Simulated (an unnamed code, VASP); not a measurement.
# B4C (Cm): VASP beside the unnamed code, part 2 of 2

One calculation is typed for both programs; each brings its own data sets. How far apart do they land? The cell is taken from a series of runs on this material, whose earlier steps may have relaxed, scaled, displaced or heated it; both programs get it as it stands.

VASP 6.6.1 and the unnamed code.

So far: The structure; VASP: relaxation of cell and atoms, PBEsol.

### Step 3. The unnamed code: relaxation of cell and atoms, PBEsol

Level of this step: the unnamed code beside VASP: Kohn-Sham DFT, plane waves, PBEsol (unnamed code).

The unnamed code runs on its PAW soft_1 files.

The same cell, functional, mesh and smearing now go to the unnamed code.

input.yaml

```yaml
crystal:
  lattice:
    - [4.3775142, -2.7969928, 0.0]
    - [4.3775142, 2.7969928, 0.0]
    - [-2.4313904, 0.0, 4.4221216]
  atoms:
    - { symbol: B, position: [0.49181213, 0.49181213, 0.83739316] }
    - { symbol: B, position: [0.82421233, 0.50218885, 0.48467638] }
    - { symbol: B, position: [0.16890318, 0.49399448, 0.50469531] }
    - { symbol: B, position: [0.50218885, 0.82421233, 0.48467638] }
    - { symbol: B, position: [0.49399448, 0.16890318, 0.50469531] }
    - { symbol: B, position: [0.30662315, 0.30662315, 0.18075553] }
    - { symbol: B, position: [0.68997141, 0.68997141, 0.81175301] }
    - { symbol: B, position: [0.81191322, 0.30310436, 0.69481862] }
    - { symbol: B, position: [0.1824518, 0.69616815, 0.29914309] }
    - { symbol: B, position: [0.30310436, 0.81191322, 0.69481862] }
    - { symbol: B, position: [0.69616815, 0.1824518, 0.29914309] }
    - { symbol: B, position: [0.00052369, 0.00052369, 0.98897429] }
    - { symbol: C, position: [0.50304073, 0.50304073, 0.1750519] }
    - { symbol: C, position: [0.12425738, 0.12425738, 0.88191391] }
    - { symbol: C, position: [0.87948625, 0.87948625, 0.10357464] }
basis:
  ecutwfc: 420
  xc_grid: 2
hamiltonian:
  xc: pbesol
  pseudopotentials: { kind: paw, paw: { folder: soft_1 }, xc_functional: pbe }
kpoints:
  mp_grid: { grid: [6, 6, 6] }
scf:
  occupations: { method: fermi_dirac, width: 0.01 }
  max_iter: 150
output:
  forces: true
  stress: true
relax:
  f_tol: 0.01
  max_steps: 60
  cell: {}
checkpoint:
  write: "../pbesol.run"
  compress: false
  write_wavefunctions: false
  write_every: 100000
```

Started as:

```sh
$ dft run input.yaml --threads 4 --pin off --max-ram 6594MiB --backend cpu --events-out ev --progress --plain --runs-dir out
```

Numbers of over 12 decimals in the logs are rounded to 6 here.

Output:

```text
Engine: dft, aarch64-unknown-linux-gnu
Pseudopotentials: kind: paw
Pseudopotential: B, paw, valence charge 3, recommended cutoff 420 eV (normal), soft_1/B.paw
Pseudopotential: C, paw, valence charge 4, recommended cutoff 420 eV (normal), soft_1/C.paw
Functional definition: PBEsol
  exchange = pbesol_x
  correlation = pbesol_c
Crystal: 15 atoms, lattice volume = 108.288 Å³
Basis set: ecut = 420 eV, 2139 PW (Γ), exchange–correlation on 72×72×72 points (8 copies of the dense FFT grid, shifted against one another)
Bands: 39, of which v1, the nominal top of the filled ones, is band 24 counted from 1 (23 counted from 0)
Symmetry: 2 space group operations
Space group: Cm (ITA 8), of the structure as read, at distance tolerance 4.8e-5 Å
k-points: 68 of 216 (time reversal used)
Non-local potential: B, projectors of the file, l = 0: 2, l = 1: 2, l = 2: 1
Non-local potential: C, projectors of the file, l = 0: 2, l = 1: 2, l = 2: 1
PAW form: soft (Blöchl's): semilocal exchange-correlation on the pseudo side does not see the compensation charge
PAW frozen core: B, regenerated for the run's functional, and the local potential with it (the file was generated under x = pbe(κ = 0.804, μ = 0.219515), c = pbe(β = 0.066725))
PAW frozen core: C, regenerated for the run's functional, and the local potential with it (the file was generated under x = pbe(κ = 0.804, μ = 0.219515), c = pbe(β = 0.066725))
PAW one-centre angular grid: B, 110 points (default); XC on 64 Gauss nodes
PAW one-centre angular grid: C, 110 points (default); XC on 64 Gauss nodes
Initial density: superposition of atomic densities (chi_scale 0.1, normalization cell, long waves kept (reshape's long-wave potential 0.08 eV rms))
Initial wavefunctions: pseudopotential atomic-orbital guess
Functional: x = pbesol(κ = 0.804, μ = 0.123457), c = pbesol(β = 0.046)
SCF iter   1: F=—  HF=-2580.003918 eV  |F-HF|=—  |Δ(HF+E_count)|=         —  Δρ=1.11e-1  dr2=1.70e1  ethr=3.10e-3  ⟨swp⟩=6.0  Hψ=11633  notcnv=0  defer=265
preconditioner: auto → Resta (q_TF=auto, 2.382 Å⁻¹)  ε∞=4.2  [insulator: Δε(μ)=4.089 eV  Ē_g=13.728 eV  σ=0.010 eV  W_gap=1.00  n_scr=20 (ndim 8)  ℏωp=24.7 eV  f_vac=0.000  D(μ)=0.00/eV (n_scr^D=0)  ε∞_Penn≈4.2]
SCF iter   2: F=—  HF=-2575.218207 eV  |F-HF|=—  |Δ(HF+E_count)|=    4.79e0  Δρ=5.48e-2  dr2=4.14e0  ethr=3.10e-3  ⟨swp⟩=3.0  Hψ=5591  notcnv=0  defer=582
SCF iter   3: F=—  HF=-2573.674114 eV  |F-HF|=—  |Δ(HF+E_count)|=    1.54e0  Δρ=9.51e-3  dr2=1.18e-1  ethr=3.10e-3  ⟨swp⟩=3.0  Hψ=4319  notcnv=0  defer=582
SCF iter   4: F=—  HF=-2573.652499 eV  |F-HF|=—  |Δ(HF+E_count)|=   2.16e-2  Δρ=2.89e-3  dr2=7.76e-3  ethr=2.46e-4  ⟨swp⟩=3.0  Hψ=5184  notcnv=0  defer=593
SCF iter   5: F=—  HF=-2573.655873 eV  |F-HF|=—  |Δ(HF+E_count)|=   3.37e-3  Δρ=7.83e-4  dr2=6.84e-4  ethr=1.62e-5  ⟨swp⟩=2.1  Hψ=3906  notcnv=0  defer=593
SCF iter   6: F=—  HF=-2573.655970 eV  |F-HF|=—  |Δ(HF+E_count)|=   9.66e-5  Δρ=2.04e-4  dr2=4.05e-5  ethr=1.43e-6  ⟨swp⟩=2.0  Hψ=4032  notcnv=0  defer=593
SCF iter   7: F=—  HF=-2573.655984 eV  |F-HF|=—  |Δ(HF+E_count)|=   1.44e-5  Δρ=3.70e-5  dr2=1.42e-6  ethr=8.45e-8  ⟨swp⟩=2.0  Hψ=3607  notcnv=0  defer=593
SCF iter   8: F=-2573.655985 eV  HF=-2573.655985 eV  |F-HF|=1.56e-8  |Δ(HF+E_count)|=   1.12e-6  Δρ=7.91e-6  dr2=6.86e-8  ethr=2.08e-10  ⟨swp⟩=5.0  Hψ=8508  notcnv=0
SCF 1 converged in 8 iterations: F = -2573.655985 eV  dr2 = 6.86e-8
  greatest PAW one-centre occupation: 0.658 electrons in one spin orbital (limit 2), on the C atom at site 13 (counted from 0), in its partial waves of l = 0
relax step   1: F+E_penalty+E_count = -2573.65598516 eV  Δ(F+E_penalty+E_count) = +0.000e0 eV  max|allowed force component| = 3.829e-1 eV/Å  Δτ_max = 0.0000 Å  P = -1.391 GPa  Ω = 108.288 Å³  (8 SCF iters, dr2 threshold 1.00e-7 eV, accepted)
[...]
relax step   4: F+E_penalty+E_count = -2573.66574301 eV  Δ(F+E_penalty+E_count) = -5.514e-5 eV  max|allowed force component| = 1.490e-2 eV/Å  Δτ_max = 0.0007 Å  P = +0.016 GPa  Ω = 107.522 Å³  energy of the carried Pulay correction = +1.268e-3 eV  (4 SCF iters, dr2 threshold 3.00e-8 eV, accepted)
[...]
relax step   5: F+E_penalty+E_count = -2573.66573859 eV  Δ(F+E_penalty+E_count) = +4.425e-6 eV  max|allowed force component| = 1.240e-2 eV/Å  Δτ_max = 0.0046 Å  P = +0.002 GPa  Ω = 107.525 Å³  energy of the carried Pulay correction = +1.262e-3 eV  (5 SCF iters, dr2 threshold 1.39e-8 eV, accepted)
[...]
relax step   6: F+E_penalty+E_count = -2573.66575883 eV  Δ(F+E_penalty+E_count) = -2.024e-5 eV  max|allowed force component| = 2.391e-3 eV/Å  Δτ_max = 0.0027 Å  P = -0.003 GPa  Ω = 107.528 Å³  energy of the carried Pulay correction = +1.257e-3 eV  (4 SCF iters, dr2 threshold 9.60e-9 eV, accepted)
[...]
relax step   7: F+E_penalty+E_count = -2573.66458250 eV  Δ(F+E_penalty+E_count) = +1.176e-3 eV  max|allowed force component| = 2.377e-3 eV/Å  Δτ_max = 0.0000 Å  P = -0.021 GPa  Ω = 107.528 Å³  stress off target by 2.73e-2 GPa  SCF on the basis re-selected at this cell (its energy is not comparable with the rows above)  (4 SCF iters)
basis re-selected at this cell: Δ(F+E_penalty+E_count) = +1.176e-3 eV, ΔP = -0.018 GPa vs the last step (what re-selecting the basis moved, of the pressure what is left beyond the Pulay correction that the steps carried, after the strain that the cell walked since its last selection, with what the two solves' SCF thresholds leave and, on support functions, any second-order correction that the steps lacked; it is no m [...]
SCF converged after 4 iterations
Free energy (F): -2573.664582 eV
Harris-Foulkes:  -2573.664582 eV  (|F-HF|=9.09e-12)
Internal energy: -2573.664582 eV  (E = F + TS)
E sigma→0 (E₀):  -2573.664582 eV
Fermi energy:    9.712028 eV
--- Per-component energies (eV) ---
  E_band       = 103.531402
  E_kinetic    = 868.423894
  E_local      = -610.332210  (includes V_loc(G=0)·N_el)
  E_nonlocal   = 165.837653
  E_hartree    = 187.809641
  E_xc         = -535.728317
  E_vxc        = -640.894060  (∫ρ·V_xc dr)
  E_paw        = -1189.085671  (= ΣΔE_a)
  E_vpaw       = -55.123292  (= ΣTr[D̂ρ^β])
  E_aug_tail   = 0.000133  (compensation charges beyond the density's cutoff)
  E_ewald      = -1460.829538
  E_core_change = 0.239832  (= ΣΔE_core)
  E_smearing   = -0.000000  (= −TS)
  E_closure    = -0.000000  (closes the sum)
  Σ components = -2573.664582   (vs F -2573.664582, Δ=0.00e0)
--- Forces (eV/Å), atoms counted from 1 ---
  atom   1  B     -0.00035796    -0.00000000    -0.00156565
  atom   2  B      0.00055932    -0.00110604     0.00059207
  atom   3  B      0.00109858    -0.00085733     0.00053744
  atom   4  B      0.00055932     0.00110604     0.00059207
  atom   5  B      0.00109858     0.00085733     0.00053744
  atom   6  B     -0.00006504    -0.00000000     0.00009949
  atom   7  B      0.00003569     0.00000000     0.00016135
  atom   8  B     -0.00059859     0.00132241     0.00102142
  atom   9  B     -0.00060737     0.00075271     0.00005612
  atom  10  B     -0.00059859    -0.00132241     0.00102142
  atom  11  B     -0.00060737    -0.00075271     0.00005612
  atom  12  B     -0.00237683     0.00000000     0.00003392
  atom  13  C      0.00165622     0.00000000    -0.00168957
  atom  14  C      0.00043660     0.00000000    -0.00164732
  atom  15  C     -0.00023365    -0.00000000     0.00019247
  max |Σ_I F_I| component: 1.22e-6 eV/Å
--- Stress (GPa, compression-positive) ---
       -0.016674      -0.000000       0.005988
       -0.000000      -0.027329      -0.000000
        0.005988      -0.000000      -0.018100
  P = ⅓ Tr σ = -0.0207 GPa (-0.207 kbar)
--- Relaxed structure (6 steps of the walk, 6 accepted, 1 SCFs on fresh bases) ---
  F+E_penalty+E_count = -2573.66458250 eV   max|allowed force component| = 2.377e-3 eV/Å   (the final SCF, on the basis selected at the relaxed cell)
  cell:  # Å, volume = 107.5278 Å³
    - [4.371249, -2.789965, 0.00502394]
    - [4.371249, 2.789965, 0.00502394]
    - [-2.422836, 0.0, 4.405672]
  atoms:
    - { symbol: B, position: [0.491755, 0.491755, 0.838354] }
    - { symbol: B, position: [0.823842, 0.502014, 0.483971] }
    - { symbol: B, position: [0.169073, 0.494078, 0.505432] }
    - { symbol: B, position: [0.502014, 0.823842, 0.483971] }
    - { symbol: B, position: [0.494078, 0.169073, 0.505432] }
    - { symbol: B, position: [0.307045, 0.307045, 0.180851] }
    - { symbol: B, position: [0.689600, 0.689600, 0.811924] }
    - { symbol: B, position: [0.811844, 0.302864, 0.695046] }
    - { symbol: B, position: [0.182503, 0.696183, 0.298804] }
    - { symbol: B, position: [0.302864, 0.811844, 0.695046] }
    - { symbol: B, position: [0.696183, 0.182503, 0.298804] }
    - { symbol: B, position: [0.000414955, 0.000414955, 0.987902] }
    - { symbol: C, position: [0.503312, 0.503312, 0.175650] }
    - { symbol: C, position: [0.125604, 0.125604, 0.881296] }
    - { symbol: C, position: [0.878520, 0.878520, 0.103600] }
```

Run time: 30 s. Hardware: 4 threads of Arm Neoverse V2, shared host; peak memory 0.53 GiB.

### Step 4. Side by side

Known differences besides the potentials themselves: the cutoff is 420 eV in the unnamed code and 600 eV in VASP; the unnamed code makes its cores anew for this functional, VASP keeps those of its PBE data sets; the unnamed code adds a Pulay correction to the stress that steers its cell, VASP none. Total energies have different zeros and are not compared.

Both answers:

| quantity | unnamed code | VASP | difference |
| --- | --- | --- | --- |
| volume (Å³) | 107.53 | 107.63 | -0.10 % |
| edge a after relaxation, in the typed setting (Å) | 5.186 | 5.187 | -0.03 % |
| edge c after relaxation, in the typed setting (Å) | 5.028 | 5.029 | -0.03 % |

### Step 5. Results

| Property | Result |
| --- | --- |
| difference in volume (relaxation of cell and atoms, PBEsol) | -0.097 % |

In words: The difference in volume is -0.097 % (relaxation of cell and atoms, PBEsol), within the 1.2 % picked in this series as the mark of a large difference, as far as the stopping tolerances let one tell. How closely two codes agree says nothing of how well the functional describes the real material.

[Lines on the potential files, build, host, timing and source positions are cut from VASP's logs without a mark.]

[Logs are printed without paths, hosts, clocks, repeated set-up lines and the standing remarks that a program may print on its own settings, such as how far it seeks lower states.]

[Hosts, paths, dates, database ids (printed as entryN), source tags and the programs' standing remarks are cut or masked in the printed files.]

[VASP runs that did not converge can be left out without a line of their own.]
